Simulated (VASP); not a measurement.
# HCl on the (0 0 1) face of TiS2, part 3 of 5

Does HCl stick to the (0 0 1) face of TiS2, and does it stay whole? The molecule starts over a hollow site, tilted. The start is a cell from a database of measured crystal structures.

VASP 6.6.1, plane waves and PAW; the level of theory is named at each step.

So far. Step 2 (Relaxing the slab): The run ended after 5 ionic steps, 0.002 eV below its first step, once the forces on the free atoms met EDIFFG = -0.03. Step 3 (Vacuum level and density of states): The vacuum level lies 5.67 eV above the Fermi level at the upper face; both faces agree, as the slab has next to no dipole.

The database entry behind the starting cell is an old determination (1949), so it need not match the best structure at ambient conditions.

### Step 4. The free molecule

This step: revPBE with D3(BJ); plane waves and PAW (Cl, H) (VASP 6.6.1).

System of this step: HCl. The cell holds 2 atoms: 1 Cl and 1 H. Its edges and angles: a = 12.000 Å, b = 12.500 Å, c = 14.000 Å, α = 90.0°, β = 90.0°, γ = 90.0°. Vacuum lies along a, b and c.

The adsorption energy needs the molecule on its own, relaxed in a large box with the same cutoff and functional.

INCAR reads:

```
SYSTEM = HCl
PREC = Normal
ENCUT = 300
EDIFF = 1E-05
NELM = 120
ISMEAR = 0
SIGMA = 0.01
LREAL = Auto
ALGO = Fast
GGA = RE
IVDW = 12
LORBIT = 11
LWAVE = .FALSE.
LCHARG = .FALSE.
NCORE = 4
IBRION = 2
NSW = 40
ISIF = 2
EDIFFG = -0.03
POTIM = 0.4
ISYM = 0
```

POSCAR reads:

```
HCl
1.0
   12.0000000000      0.0000000000      0.0000000000
    0.0000000000     12.5000000000      0.0000000000
    0.0000000000      0.0000000000     14.0000000000
Cl H
1 1
Direct
    0.4909087700      0.4856806100      0.4567000000
    0.5090912300      0.5143193900      0.5433000000
```

KPOINTS reads:

```
Automatic mesh
0
Gamma
1 1 1
0 0 0
```

Potentials, in the order of the species: Cl and H (PBE family, release 64).

On the command line:

```bash
mpirun -np 4 vasp_gam
```

Output:

```text
[banner, memory and clock lines left out]
running    4 mpi-ranks, on    1 nodes
 distrk:  each k-point on    4 cores,    1 groups
 distr:  one band on    4 cores,    1 groups

 POSCAR found type information on POSCAR ClH
 POSCAR found :  2 types and       2 ions
|                                                                             |
|               ----> ADVICE to this user running VASP <----                  |
|                                                                             |
|     You have a (more or less) 'small supercell' and for smaller cells       |
|     it is recommended to use the reciprocal-space projection scheme!        |
|     The real-space optimization is not efficient for small cells and it     |
|     is also less accurate ...                                               |
|     Therefore, set LREAL=.FALSE. in the INCAR file.                         |
|                                                                             |

 [... a notice as in an earlier step ...]

 LDA part: xc-table for (Slater+PW92), standard interpolation
 POSCAR, INCAR and KPOINTS ok, starting setup
 FFT: planning ... GRIDC
 FFT: planning ... GRID_SOFT
 FFT: planning ... GRID
 WAVECAR not read
 entering main loop
       N       E                     dE             d eps       ncg     rms          rms(c)
DAV:   1     0.597652169857E+02    0.59765E+02   -0.11418E+03    24   0.276E+02
DAV:   2     0.233283536386E+02   -0.36437E+02   -0.36437E+02    24   0.612E+01
DAV:   3    -0.391220768212E+01   -0.27241E+02   -0.27241E+02    24   0.575E+01
DAV:   4    -0.625988711027E+01   -0.23477E+01   -0.23477E+01    16   0.190E+01
DAV:   5    -0.628337502778E+01   -0.23488E-01   -0.23488E-01    16   0.268E+00    0.783E+00
RMM:   6    -0.612837458984E+01    0.15500E+00   -0.17525E-01    16   0.252E+00    0.487E+00
RMM:   7    -0.608219904946E+01    0.46176E-01   -0.35887E-01    16   0.339E+00    0.697E-01
RMM:   8    -0.607184613816E+01    0.10353E-01   -0.42237E-02    16   0.144E+00    0.142E-01
RMM:   9    -0.607298161026E+01   -0.11355E-02   -0.36316E-03    16   0.459E-01    0.113E-01
RMM:  10    -0.607712286615E+01   -0.41413E-02   -0.58912E-03    18   0.370E-01    0.192E-01
RMM:  11    -0.607700774023E+01    0.11513E-03   -0.18198E-03    16   0.273E-01    0.316E-02
RMM:  12    -0.607808436518E+01   -0.10766E-02   -0.55708E-04    16   0.166E-01    0.454E-02
RMM:  13    -0.607971415366E+01   -0.16298E-02   -0.30808E-04    16   0.115E-01    0.380E-02
RMM:  14    -0.608013110910E+01   -0.41696E-03   -0.14418E-04    15   0.580E-02    0.354E-02
RMM:  15    -0.608086081460E+01   -0.72971E-03   -0.21003E-04    16   0.769E-02    0.786E-03
RMM:  16    -0.608100858693E+01   -0.14777E-03   -0.33928E-05    14   0.325E-02    0.449E-03
RMM:  17    -0.608123401471E+01   -0.22543E-03   -0.35435E-05    15   0.286E-02    0.600E-03
RMM:  18    -0.608125668212E+01   -0.22667E-04   -0.68726E-06    11   0.130E-02    0.237E-03
RMM:  19    -0.608128537727E+01   -0.28695E-04   -0.35021E-06    12   0.108E-02    0.368E-03
RMM:  20    -0.608128948424E+01   -0.41070E-05   -0.83285E-07    11   0.635E-03
   1 F= -.61058476E+01 E0= -.61058476E+01  d E =-.610585E+01
 curvature:   0.00 expect dE= 0.000E+00 dE for cont linesearch  0.000E+00
 trial: gam= 0.00000 g(F)=  0.255E-02 g(S)=  0.000E+00 ort = 0.000E+00 (trialstep = 0.100E+01)
 search vector abs. value=  0.255E-02
 bond charge predicted
       N       E                     dE             d eps       ncg     rms          rms(c)
DAV:   1    -0.608095046416E+01    0.33491E-03   -0.14872E-01    32   0.262E+00    0.357E-01
RMM:   2    -0.608086992118E+01    0.80543E-04   -0.18184E-03    16   0.323E-01    0.136E-01
RMM:   3    -0.608087069299E+01   -0.77181E-06   -0.45371E-04    16   0.159E-01    0.304E-02
RMM:   4    -0.608088973620E+01   -0.19043E-04   -0.49504E-05    16   0.694E-02    0.186E-02
RMM:   5    -0.608089939220E+01   -0.96560E-05   -0.11208E-05    12   0.331E-02
   2 F= -.61054551E+01 E0= -.61054551E+01  d E =0.392453E-03
 trial-energy change:    0.000392  1 .order    0.000319   -0.002554    0.003193
 step:   0.4258(harm=  0.4444)  dis= 0.00281  next Energy=    -6.106386 (dE=-0.538E-03)
 bond charge predicted
       N       E                     dE             d eps       ncg     rms          rms(c)
DAV:   1    -0.608183952896E+01   -0.94979E-03   -0.49294E-02    24   0.150E+00    0.222E-01
RMM:   2    -0.608182530703E+01    0.14222E-04   -0.65557E-04    16   0.190E-01    0.786E-02
RMM:   3    -0.608183314055E+01   -0.78335E-05   -0.16264E-04    16   0.959E-02    0.194E-02
RMM:   4    -0.608184202916E+01   -0.88886E-05   -0.25097E-05    15   0.468E-02
   3 F= -.61063991E+01 E0= -.61063991E+01  d E =-.551528E-03
 curvature:  -0.22 expect dE=-0.966E-06 dE for cont linesearch -0.923E-06
 trial: gam= 0.00000 g(F)=  0.435E-05 g(S)=  0.000E+00 ort =-0.103E-03 (trialstep = 0.885E+00)
 search vector abs. value=  0.435E-05
 reached required accuracy - stopping structural energy minimisation
```

Run time: 8.2 s. Hardware: 4 MPI ranks of Intel Xeon Platinum 8259CL at 2.50GHz (Skylake/Cascade Lake), shared host; peak memory 0.84 GiB.

OUTCAR, selected parts (step 4):

```text
 Found      1 irreducible k-points:

   k-points           NKPTS =      1   k-points in BZ     NKDIM =      1   number of bands    NBANDS=      8

   dimension x,y,z NGX =    54 NGY =   54 NGZ =   60
   dimension x,y,z NGXF=   108 NGYF=  108 NGZF=  120

   ENCUT  =  300.0 eV  22.05 Ry    4.70 a.u.  16.95 17.65 19.77*2*pi/ulx,y,z

   NELECT =       8.0000    total number of electrons

 Edisp (eV)   -0.02456

 E-fermi :  -7.8372

 k-point     1 :       0.0000    0.0000    0.0000
  band No.  band energies     occupation
      1     -21.0650      2.00000
      2     -11.6131      2.00000
      3      -7.8857      2.00000
      4      -7.8854      2.00000
      5      -1.1020      0.00000
      6       0.0261      0.00000
      7       0.4810      0.00000
      8       0.5874      0.00000

 Edisp (eV)   -0.02456

  Total      -0.26044    -0.24622    -0.24106    -0.00080     0.00536     0.00181
  in kB      -0.19870    -0.18785    -0.18392    -0.00061     0.00409     0.00138
  external pressure =       -0.19 kB  Pullay stress =        0.00 kB

  energy-cutoff  :      300.00
  volume of cell :     2100.00
      direct lattice vectors                 reciprocal lattice vectors
    12.000000000  0.000000000  0.000000000     0.083333333  0.000000000  0.000000000
     0.000000000 12.500000000  0.000000000     0.000000000  0.080000000  0.000000000
     0.000000000  0.000000000 14.000000000     0.000000000  0.000000000  0.071428571

 POSITION                                       TOTAL-FORCE (eV/Angst)
 -----------------------------------------------------------------------------------
      5.89038      6.07015      6.39099         0.000264      0.001038      0.007430
      6.10962      6.42985      7.60901        -0.000264     -0.001038     -0.007430
 -----------------------------------------------------------------------------------
    total drift:                                0.002718      0.002573      0.019641

  FREE ENERGIE OF THE ION-ELECTRON SYSTEM (eV)
  ---------------------------------------------------
  free  energy   TOTEN  =        -6.1063991166 eV

  energy  without entropy=       -6.1063991166  energy(sigma->0) =       -6.10639912

 total charge
# of ion       s       p       d       tot
------------------------------------------
    1        1.601   3.564   0.000   5.165
    2        0.550   0.046   0.000   0.596
--------------------------------------------------
tot          2.151   3.610   0.000   5.761

[... 1 part as in an earlier step ...]

[... 3 further parts left out ...]
```

CONTCAR:

```
HCl
   1.00000000000000
    12.0000000000000000    0.0000000000000000    0.0000000000000000
     0.0000000000000000   12.5000000000000000    0.0000000000000000
     0.0000000000000000    0.0000000000000000   14.0000000000000000
  Cl              H
     1     1
Direct
     0.4908648197502732    0.4856121019116386    0.4564989524824568
     0.5091351802497268    0.5143878980883615    0.5435010475175431
```

Step by step:

| step | energy less that of the first step (eV) | largest force (eV/Å) |
| --- | --- | --- |
| 1 | 0.0000 | 0.1819 |
| 2 | 0.0004 | 0.2274 |
| 3 | -0.0006 | 0.0075 |

This step gave:

```yaml
electronic_cycles: 29
electrons: 8
free_energy_toten: -6.106 eV
gap_between_the_highest_filled_and_lowest_empty_level: 6.783 eV
```

The run ended after 3 ionic steps, 0.001 eV below its first step, once the forces on the free atoms met EDIFFG = -0.03.

Energy at zero smearing: -6.10640 eV.

[end of part 3 of 5]

[Lines on the potential files, build, host, timing and source positions are cut from VASP's logs without a mark.]

[Logs are printed without paths, hosts, clocks, repeated set-up lines and the standing remarks that a program may print on its own settings, such as how far it seeks lower states.]

[Hosts, paths, dates, database ids (printed as entryN), source tags and the programs' standing remarks are cut or masked in the printed files.]

[Runs that stopped without an error message from VASP are left out.]

[In band tables of VASP the shares of atoms and orbitals are scaled to a sum of 1 inside the atoms' spheres.]
